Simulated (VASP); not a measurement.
**A vacancy on the Hf site in HfB2**

Wanted: what a vacancy on the Hf site costs in HfB2 and how the lattice relaxes round it. The start is a cell from a database of measured crystal structures.

Main program and level: VASP 6.6.1; LDA; plane waves and PAW (Hf, B), in the first sound run; inputs show where later runs differ.

Report form: the programs' logs are mostly left out.

**1. The host crystal**

Symmetry: P6/mmm, No. 191, hexagonal system. The conventional cell has a = 3.140 Å, b = 3.140 Å, c = 3.480 Å, α = 90.00°, β = 90.00°, γ = 120.00°. Nearest to Hf lie 12 B at 2.51 Å. Nearest to B lie 3 B at 1.81 Å and 6 Hf at 2.51 Å. Farther neighbours are not listed.

Structure file:

```cif
data_structure
_symmetry_space_group_name_H-M 'P 1'
_symmetry_Int_Tables_number 1
_cell_length_a 3.1400
_cell_length_b 3.1400
_cell_length_c 3.4800
_cell_angle_alpha 90.000
_cell_angle_beta 90.000
_cell_angle_gamma 120.000
_cell_volume 29.71
loop_
_atom_site_label
_atom_site_type_symbol
_atom_site_fract_x
_atom_site_fract_y
_atom_site_fract_z
_atom_site_occupancy
Hf1 Hf 0.00000 0.00000 0.00000 1
B2 B 0.66667 0.33333 0.50000 1
B3 B 0.33333 0.66667 0.50000 1
```

**2. The host at zero pressure**

The later steps need the crystal at this functional's own lattice; a raised cutoff keeps the stress reliable while the cell changes.

The input, INCAR:

```
SYSTEM = HfB2
PREC = Accurate
ENCUT = 420
EDIFF = 1E-06
NELM = 120
ISMEAR = 0
SIGMA = 0.05
LREAL = .FALSE.
ALGO = Normal
GGA = CA
NBANDS = 11
LASPH = .TRUE.
LORBIT = 11
LWAVE = .FALSE.
LCHARG = .FALSE.
KPAR = 4
IBRION = 2
NSW = 40
ISIF = 3
EDIFFG = -0.02
POTIM = 0.4
```

The input, POSCAR:

```
HfB2
1.0
    3.1400000000      0.0000000000      0.0000000000
   -1.5700000000      2.7193197679      0.0000000000
    0.0000000000      0.0000000000      3.4800000000
Hf B
1 2
Direct
    0.0000000000      0.0000000000      0.0000000000
    0.6666666667      0.3333333333      0.5000000000
    0.3333333333      0.6666666667      0.5000000000
```

The input, KPOINTS:

```
Automatic mesh
0
Gamma
7 7 6
0 0 0
```

PAW data sets: Hf and B (LDA family, release 64).

Run with:

```bash
mpirun -np 4 vasp_std
```

Elapsed: 3.2 s, on 4 MPI ranks of Intel Xeon 6975P-C (Granite Rapids), shared host; peak memory 0.52 GiB; 11 s of CPU time.

The k-mesh is coarse for a metal. The data set Hf keeps the semicore shell frozen, which is cheaper and a little less accurate. The run keeps the 24 symmetry operations of its start, so it cannot find a distortion of lower symmetry.

Relaxation path:

```csv
step,energy less that of the first step (eV),largest force (eV/Å),pressure (GPa),volume (Å³)
1,0.0000,0.0000,-9.52,29.71
2,-0.0026,0.0000,10.22,27.74
3,-0.0318,0.0000,-0.05,28.68
4,-0.0317,0.0000,0.15,28.66
5,-0.0319,0.0000,0.16,28.66
```

```
conventional cell, symmetrised  before  after  change
                         a (Å)   3.140  3.105  -1.1 %
                         b (Å)   3.140  3.105  -1.1 %
                         c (Å)   3.480  3.433  -1.3 %
              volume (Å³/atom)    9.90   9.55  -3.6 %
```

Final coordinates:

```xyz
3
Lattice="3.1046 0.0000 0.0000 -1.5523 2.6886 0.0000 0.0000 0.0000 3.4334" Properties=species:S:1:pos:R:3 pbc="T T T"
Hf    0.0000    0.0000    0.0000
B     1.5523    0.8962    1.7167
B     0.0000    1.7924    1.7167
```

Numbers from this step:

```yaml
electronic_cycles: 30
electrons: 10
free_energy_toten: -29.03 eV
energy_at_zero_smearing: -29.03 eV
fermi_energy: 8.091 eV
metallic: yes
```

The run ended after 5 ionic steps, 0.032 eV below its first step, once forces and stress met EDIFFG = -0.02.

**3. The supercell without the defect**

System of this step: HfB2. It takes space group P6/mmm (No. 191, hexagonal). The conventional cell has a = 3.105 Å, b = 3.105 Å, c = 3.433 Å, α = 90.00°, β = 90.00°, γ = 120.00°. Nearest to Hf lie 12 B at 2.48 Å. B has 3 B at 1.79 Å and 6 Hf at 2.48 Å nearest. Farther neighbours are not listed.

The same cell, mesh and cutoff without the defect give the energy to subtract and, in a gapped host, the band edges to count from, so that most errors cancel.

The input, INCAR:

```
SYSTEM = HfB2
PREC = Normal
ENCUT = 320
EDIFF = 1E-05
NELM = 120
ISMEAR = 1
SIGMA = 0.2
LREAL = Auto
ALGO = Fast
GGA = CA
NBANDS = 88
LASPH = .TRUE.
LORBIT = 11
LWAVE = .FALSE.
LCHARG = .FALSE.
KPAR = 4
```

The input, POSCAR:

```
HfB2
1.0
   -4.6568289577      2.6886214523      3.4333544687
    4.6568289577     -2.6886214523      3.4333544687
    4.6568289579      8.0658643569    -10.3000634061
Hf B
12 24
Direct
    0.0000000000      0.0000000000      0.0000000000
    0.5000000000      0.5000000000      0.0000000000
    0.5000000000      0.0000000000      0.1666666667
    0.0000000000      0.5000000000      0.1666666667
    0.0000000000      0.0000000000      0.3333333333
    0.5000000000      0.5000000000      0.3333333333
    0.5000000000      0.0000000000      0.5000000000
    0.0000000000      0.5000000000      0.5000000000
    0.0000000000      0.0000000000      0.6666666667
    0.5000000000      0.5000000000      0.6666666667
    0.5000000000      0.0000000000      0.8333333333
    0.0000000000      0.5000000000      0.8333333333
    0.4166666666      0.5833333333      0.1666666667
    0.9166666666      0.0833333334      0.1666666667
    0.9166666666      0.5833333334      0.3333333333
    0.4166666666      0.0833333334      0.3333333333
    0.4166666666      0.5833333333      0.5000000000
    0.9166666666      0.0833333334      0.5000000000
    0.9166666666      0.5833333333      0.6666666667
    0.4166666666      0.0833333334      0.6666666667
    0.4166666666      0.5833333333      0.8333333333
    0.9166666666      0.0833333333      0.8333333333
    0.9166666666      0.5833333334      0.0000000000
    0.4166666666      0.0833333333      0.0000000000
    0.5833333333      0.4166666666      0.1666666667
    0.0833333333      0.9166666666      0.1666666667
    0.0833333333      0.4166666666      0.3333333333
    0.5833333333      0.9166666666      0.3333333333
    0.5833333333      0.4166666666      0.5000000000
    0.0833333333      0.9166666666      0.5000000000
    0.0833333333      0.4166666666      0.6666666667
    0.5833333333      0.9166666666      0.6666666667
    0.5833333333      0.4166666666      0.8333333333
    0.0833333333      0.9166666666      0.8333333333
    0.0833333333      0.4166666666      0.0000000000
    0.5833333333      0.9166666666      0.0000000000
```

The input, KPOINTS:

```
Automatic mesh
0
Gamma
5 5 5
0 0 0
```

Run with:

```bash
mpirun -np 4 vasp_std
```

It took 60 s on 4 MPI ranks; peak memory 1.4 GiB; 3.5 min of CPU time.

This step gave:

| Item | Value |
| --- | --- |
| electronic cycles | 16 |
| electrons | 120 |
| free energy (TOTEN) | -348.2941 eV |
| energy at zero smearing | -348.2970 eV |
| Fermi energy | 8.361 eV |

The host is treated as a metal, as its relaxation found a gap under 0.3 eV or none, and only the neutral defect is run.

**4. Reference Hf**

This step: LDA; plane waves and PAW (Hf) (VASP 6.6.1).

System of this step: Hf. Symmetry: P6_3/mmc, No. 194, hexagonal system. The conventional cell has a = 3.200 Å, b = 3.200 Å, c = 5.062 Å, α = 90.00°, β = 90.00°, γ = 120.00°. Nearest to Hf lie 12 Hf at 3.13 to 3.20 Å.

The reference for Hf is its crystal, relaxed at the cutoff of the large cell.

The input, INCAR:

```
SYSTEM = Hf
PREC = Normal
ENCUT = 320
EDIFF = 1E-05
NELM = 120
ISMEAR = 1
SIGMA = 0.1
LREAL = Auto
ALGO = Fast
GGA = CA
NBANDS = 10
LASPH = .TRUE.
LORBIT = 11
LWAVE = .FALSE.
LCHARG = .FALSE.
KPAR = 4
IBRION = 2
NSW = 25
ISIF = 3
EDIFFG = -0.02
POTIM = 0.4
```

The input, POSCAR:

```
Hf
1.0
    3.2000000000      0.0000000000      0.0000000000
   -1.6000000000      2.7712812921      0.0000000000
    0.0000000000      0.0000000000      5.0624000000
Hf
2
Direct
    0.0000000000      0.0000000000      0.0000000000
    0.3333333333      0.6666666667      0.5000000000
```

The input, KPOINTS:

```
Automatic mesh
0
Gamma
10 10 5
0 0 0
```

PAW data sets: Hf (LDA family, release 64).

Run with:

```bash
mpirun -np 4 vasp_std
```

It took 3 s on 4 MPI ranks; peak memory 0.44 GiB.

Relaxation path:

```
step  energy less that of the first step (eV)  largest force (eV/Å)  pressure (GPa)  volume (Å³)
   1                                   0.0000                0.0000           -9.00        44.89
   2                                  -0.0249                0.0000            9.85        38.65
   3                                  -0.1054                0.0000           -0.15        41.42
   4                                  -0.1054                0.0000            0.06        41.35
```

| conventional cell, symmetrised | before | after | change |
| --- | --- | --- | --- |
| a (Å) | 3.200 | 3.116 | -2.6 % |
| b (Å) | 3.200 | 3.116 | -2.6 % |
| c (Å) | 5.062 | 4.919 | -2.8 % |
| volume (Å³/atom) | 22.45 | 20.68 | -7.9 % |

The relaxed structure:

```xyz
2
Lattice="3.1156 0.0000 0.0000 -1.5578 2.6982 0.0000 0.0000 0.0000 4.9189" Properties=species:S:1:pos:R:3 pbc="T T T"
Hf    0.0000    0.0000    0.0000
Hf    0.0000    1.7988    2.4594
```

Numbers from this step:

```yaml
electronic_cycles: 27
electrons: 8
free_energy_toten: -21.50 eV
energy_at_zero_smearing: -21.50 eV
fermi_energy: 5.780 eV
```

The run ended after 4 ionic steps, 0.105 eV below its first step, once forces and stress met EDIFFG = -0.02.

Energy at zero smearing: -21.49814 eV.

**5. Reference B**

This step: LDA; plane waves and PAW (B) (VASP 6.6.1).

System of this step: B. The structure is trigonal, space group R-3m (No. 166). The conventional cell has a = 4.898 Å, b = 4.898 Å, c = 12.524 Å, α = 90.00°, β = 90.00°, γ = 120.00°. B has 6 B at 1.67 to 1.80 Å nearest. Nearest to B lie 5 B at 1.77 to 1.80 Å.

B is not exchanged here; its energy serves the host's formation enthalpy.

The input, INCAR:

```
SYSTEM = B
PREC = Normal
ENCUT = 320
EDIFF = 1E-05
NELM = 120
ISMEAR = 0
SIGMA = 0.1
LREAL = Auto
ALGO = Fast
GGA = CA
NBANDS = 30
LORBIT = 11
LWAVE = .FALSE.
LCHARG = .FALSE.
KPAR = 4
LASPH = .TRUE.
IBRION = 2
NSW = 25
ISIF = 3
EDIFFG = -0.02
POTIM = 0.4
```

The input, POSCAR:

```
B
1.0
    2.4491963929      1.4140441968      4.1747204365
   -2.4491963929      1.4140441968      4.1747204365
    0.0000000000     -2.8280883935      4.1747204365
B
12
Direct
    0.0099700400      0.6542851200      0.0099700400
    0.0099700400      0.0099700400      0.6542851200
    0.6542851200      0.0099700400      0.0099700400
    0.3457148800      0.9900299600      0.9900299600
    0.9900299600      0.3457148800      0.9900299600
    0.9900299600      0.9900299600      0.3457148800
    0.2205655700      0.6316348300      0.2205655700
    0.2205655700      0.2205655700      0.6316348300
    0.6316348300      0.2205655700      0.2205655700
    0.3683651700      0.7794344300      0.7794344300
    0.7794344300      0.3683651700      0.7794344300
    0.7794344300      0.7794344300      0.3683651700
```

The input, KPOINTS:

```
Automatic mesh
0
Gamma
7 7 7
0 0 0
```

Potentials, in the order of the species: B (LDA family, release 64).

Run with:

```bash
mpirun -np 4 vasp_std
```

Elapsed: 19 s, on 4 MPI ranks; peak memory 0.59 GiB; 67 s of CPU time.

The gap is read on the k-mesh alone, so it is an upper bound where the band edges lie off the mesh. The run keeps the 12 symmetry operations of its start, so it cannot find a distortion of lower symmetry.

The steps of the relaxation:

| step | energy less that of the first step (eV) | largest force (eV/Å) | pressure (GPa) | volume (Å³) |
| --- | --- | --- | --- | --- |
| 1 | 0.0000 | 0.1787 | -9.15 | 86.75 |
| 2 | -0.0714 | 0.4216 | 3.65 | 82.67 |
| 3 | -0.0877 | 0.2732 | -0.40 | 83.86 |
| 4 | -0.0972 | 0.1523 | 0.23 | 83.31 |
| 5 | -0.0976 | 0.1001 | 0.11 | 83.40 |
| 6 | -0.0988 | 0.0590 | -0.05 | 83.36 |
| 7 | -0.0990 | 0.0319 | 0.00 | 83.37 |
| 8 | -0.0991 | 0.0038 | 0.00 | 83.37 |

```csv
"conventional cell, symmetrised",before,after,change
a (Å),4.898,4.832,-1.4 %
b (Å),4.898,4.832,-1.4 %
c (Å),12.524,12.370,-1.2 %
volume (Å³/atom),7.23,6.95,-3.9 %
```

Final coordinates:

```xyz
12
Lattice="2.4159 1.3948 4.1234 -2.4159 1.3948 4.1234 0.0000 -2.7896 4.1234" Properties=species:S:1:pos:R:3 pbc="T T T"
B    -1.5548    0.8976    2.7843
B     0.0000   -1.7953    2.7843
B     1.5548    0.8976    2.7843
B    -1.5548   -0.8976    9.5859
B     1.5548   -0.8976    9.5859
B     0.0000    1.7953    9.5859
B    -0.9853    0.5689    4.4251
B     0.0000   -1.1377    4.4251
B     0.9853    0.5689    4.4251
B    -0.9853   -0.5689    7.9452
B     0.9853   -0.5689    7.9452
B     0.0000    1.1377    7.9452
```

Numbers from this step:

- electronic cycles: 41
- electrons: 36
- free energy (TOTEN): -89.5545 eV
- Fermi energy: 6.859 eV
- metallic: no
- gap on the k-mesh: 1.352 eV
- least direct gap on the k-mesh: 1.684 eV

The run ended after 8 ionic steps, 0.099 eV below its first step, once forces and stress met EDIFFG = -0.02.

Energy at zero smearing: -89.55452 eV.

**6. Relaxing the defect**

This step: LDA; plane waves and PAW (Hf, B) (VASP 6.6.1).

System of this step: Hf11B24. The cell holds 35 atoms: 11 Hf and 24 B. Cell: a = 6.380 Å, b = 6.380 Å, c = 13.887 Å, α = 113.5°, β = 113.5°, γ = 114.9°. It derives from HfB2. Nearest the centre at fractional (0.000, 0.000, 0.000): B20 at 2.48 Å, B24 at 2.48 Å, B32 at 2.48 Å, B12 at 2.48 Å, B22 at 2.48 Å, B35 at 2.48 Å, B34 at 2.48 Å, B23 at 2.48 Å.

The host is treated as a metal, since its gap is under 0.3 eV or closed. The run keeps 8 symmetry operations, which cuts the number of k-points but bars distortions that break them. The atoms relax at the host's fixed cell.

The input, INCAR:

```
SYSTEM = Hf11B24
PREC = Normal
ENCUT = 320
EDIFF = 1E-05
NELM = 120
ISMEAR = 1
SIGMA = 0.2
LREAL = Auto
ALGO = Fast
GGA = CA
NBANDS = 84
LASPH = .TRUE.
LORBIT = 11
LWAVE = .FALSE.
LCHARG = .TRUE.
KPAR = 4
IBRION = 2
NSW = 50
ISIF = 2
EDIFFG = -0.03
POTIM = 0.4
MAXMIX = 40
ISYM = 2
```

The input, POSCAR:

```
Hf11B24
1.0
   -4.6568289577      2.6886214523      3.4333544687
    4.6568289577     -2.6886214523      3.4333544687
    4.6568289579      8.0658643569    -10.3000634061
Hf B
11 24
Direct
    0.5000000000      0.5000000000      0.0000000000
    0.5000000000      0.0000000000      0.1666666700
    0.0000000000      0.5000000000      0.1666666700
    0.0000000000      0.0000000000      0.3333333300
    0.5000000000      0.5000000000      0.3333333300
    0.5000000000      0.0000000000      0.5000000000
    0.0000000000      0.5000000000      0.5000000000
    0.0000000000      0.0000000000      0.6666666700
    0.5000000000      0.5000000000      0.6666666700
    0.5000000000      0.0000000000      0.8333333300
    0.0000000000      0.5000000000      0.8333333300
    0.4166666700      0.5833333300      0.1666666700
    0.9166666700      0.0833333300      0.1666666700
    0.9166666700      0.5833333300      0.3333333300
    0.4166666700      0.0833333300      0.3333333300
    0.4166666700      0.5833333300      0.5000000000
    0.9166666700      0.0833333300      0.5000000000
    0.9166666700      0.5833333300      0.6666666700
    0.4166666700      0.0833333300      0.6666666700
    0.4166666700      0.5833333300      0.8333333300
    0.9166666700      0.0833333300      0.8333333300
    0.9166666700      0.5833333300      0.0000000000
    0.4166666700      0.0833333300      0.0000000000
    0.5833333300      0.4166666700      0.1666666700
    0.0833333300      0.9166666700      0.1666666700
    0.0833333300      0.4166666700      0.3333333300
    0.5833333300      0.9166666700      0.3333333300
    0.5833333300      0.4166666700      0.5000000000
    0.0833333300      0.9166666700      0.5000000000
    0.0833333300      0.4166666700      0.6666666700
    0.5833333300      0.9166666700      0.6666666700
    0.5833333300      0.4166666700      0.8333333300
    0.0833333300      0.9166666700      0.8333333300
    0.0833333300      0.4166666700      0.0000000000
    0.5833333300      0.9166666700      0.0000000000
```

The input, KPOINTS:

```
Automatic mesh
0
Gamma
5 5 5
0 0 0
```

Potentials, in the order of the species: Hf and B (LDA family, release 64).

Run with:

```bash
mpirun -np 4 vasp_std
```

The job ended after 2 min (4 MPI ranks; peak memory 1.5 GiB).

The run keeps the 8 symmetry operations of its start, so it cannot find a distortion of lower symmetry.

Step by step:

```
step  energy less that of the first step (eV)  largest force (eV/Å)
   1                                   0.0000                0.3959
   2                                  -0.0371                0.1225
   3                                  -0.0434                0.0801
   4                                  -0.0475                0.0283
```

The atoms that moved most (Å):

```
atom      dx      dy      dz  length
 Hf5  -0.012  -0.020   0.000   0.023
 Hf9   0.012   0.020   0.000   0.023
 Hf3  -0.023   0.003   0.000   0.023
Hf11   0.023  -0.003   0.000   0.023
 Hf2   0.014  -0.018   0.000   0.023
Hf10  -0.014   0.018   0.000   0.023
 B13  -0.009  -0.013  -0.002   0.016
 B33   0.009   0.013   0.002   0.016
```

Final coordinates:

```xyz
35
Lattice="-4.6568 2.6886 3.4334 4.6568 -2.6886 3.4334 4.6568 8.0659 -10.3001" Properties=species:S:1:pos:R:3 pbc="T T T"
Hf    0.0000    0.0000    3.4334
Hf   -1.5378    2.6705    0.0000
Hf    3.0816    0.0035    0.0000
Hf    1.5462    2.6781   -3.4334
Hf    1.5406    2.6683    0.0000
Hf    0.0000    5.3772   -3.4334
Hf    4.6568    2.6886   -3.4334
Hf    3.1106    5.3878   -6.8667
Hf    3.1163    5.3975   -3.4334
Hf    1.5378    8.0840   -6.8667
Hf    6.2320    5.3738   -6.8667
B     1.5432    0.8830    1.7187
B    -3.1137    3.5717    1.7147
B    -0.0025    3.5785    1.7238
B    -0.0025    3.5785   -1.7238
B     3.1045    3.5848   -1.7167
B    -1.5523    6.2735   -1.7167
B     1.5565    6.2788   -1.7095
B     1.5565    6.2788   -5.1572
B     4.6637    6.2879   -5.1521
B     0.0068    8.9765   -5.1480
B    -1.5497    0.8947    5.1458
B    -1.5497    0.8947    1.7209
B    -0.0068    1.7779    1.7187
B     4.6500   -0.9107    1.7147
B     3.1004    1.7871   -1.7238
B     3.1004    1.7871    1.7238
B     1.5523    4.4810   -1.7167
B     6.2091    1.7924   -1.7167
B     4.6593    4.4873   -5.1572
B     4.6593    4.4873   -1.7095
B     3.1137    7.1828   -5.1521
B     7.7705    4.4942   -5.1480
B     1.5497   -0.8947    1.7209
B     1.5497   -0.8947    5.1458
```

This step gave:

- electronic cycles: 34
- electrons: 116
- free energy (TOTEN): -331.4814 eV
- energy at zero smearing: -331.4826 eV
- Fermi energy: 7.159 eV
- metallic: yes

Valence density in the ac plane at fractional y = 0.000, through the centre, with atoms of Hf and B within 0.45 Å of it. It is the smooth field of the valence electrons, not physical close to the nuclei.

Ten even steps from '0' (0.02 e/Å³) to '9' (0.77 e/Å³), each cell a mean:
```
000248898776421000
013589864332210000
357996432222111223
998864322222235678
776532222223368898
333222223334689754
222223344568996432
222235788998864322
223368898776532222
234689864333222222
568996432222222344
999864322222235788
776532222223368898
333222223234689864
222222344568996432
222235788998864322
223368898776532222
234689864333222222
568996432222223344
998864322222235788
665432222223368898
211111223234699753
000011344568995310
000024688999852100
```
Columns run along a (6.4 Å), rows up along c (13.9 Å). Atoms in or near the plane, at fractional coordinates: Hf at (0.50, 0.17), Hf at (0.00, 0.33), Hf at (0.50, 0.50), Hf at (0.00, 0.67), Hf at (0.50, 0.83), B at (0.91, 0.16), B at (0.41, 0.33), B at (0.92, 0.50), B at (0.42, 0.67), B at (0.92, 0.84), B at (0.42, 0.00), B at (0.08, 0.16), B at (0.58, 0.33), B at (0.08, 0.50) and more.

The run ended after 4 ionic steps, 0.047 eV below its first step, once the forces on the free atoms met EDIFFG = -0.03.

The 12 first neighbours (B) lie 2.48 Å from the site in the perfect crystal and 2.48 Å on average after the relaxation (-0.2 %).

**7. Putting the energies together**

This step: point defect, LDA; plane waves and PAW (VASP 6.6.1).

No new run; the numbers come from the runs before.

Numbers from this step:

- formation energy of the neutral defect: 6.065 eV
- host formation enthalpy: -1.117 eV/atom

Formation energy:

| formation energy (eV) | largest move (Å) |
| --- | --- |
| 6.065 | 0.02344 |

The formation energy is the energy of the relaxed defect cell less that of the perfect cell, with each removed atom booked to its reference and each added atom taken from it.

References, in eV an atom: Hf -10.749 (crystal P6_3/mmc) and B -7.463 (crystal R-3m). They were run at the supercell's cutoff and functional, without U, and count both elements from their own phases.

**8. Outcome**

```yaml
formation_energy_at_charge_0: 6.065 eV
host_formation_enthalpy: -1.12 eV/atom
```

**Reading.** A vacancy on the Hf site costs 6.07 eV, with every exchanged atom at the energy of its element. The 12 first neighbours (B) lie 2.48 Å from the site in the perfect crystal and 2.48 Å on average after the relaxation (-0.2 %). With metallic smearing the value can move by tenths of an eV with the k mesh. The supercell of 36 atoms is small, so interactions between images remain.

[Lines on the potential files, build, host, timing and source positions are cut from VASP's logs without a mark.]

[Logs are printed without paths, hosts, clocks, repeated set-up lines and the standing remarks that a program may print on its own settings, such as how far it seeks lower states.]

[Hosts, paths, dates, database ids (printed as entryN), source tags and the programs' standing remarks are cut or masked in the printed files.]

[Runs that stopped without an error message from VASP are left out.]

[In band tables of VASP the shares of atoms and orbitals are scaled to a sum of 1 inside the atoms' spheres.]
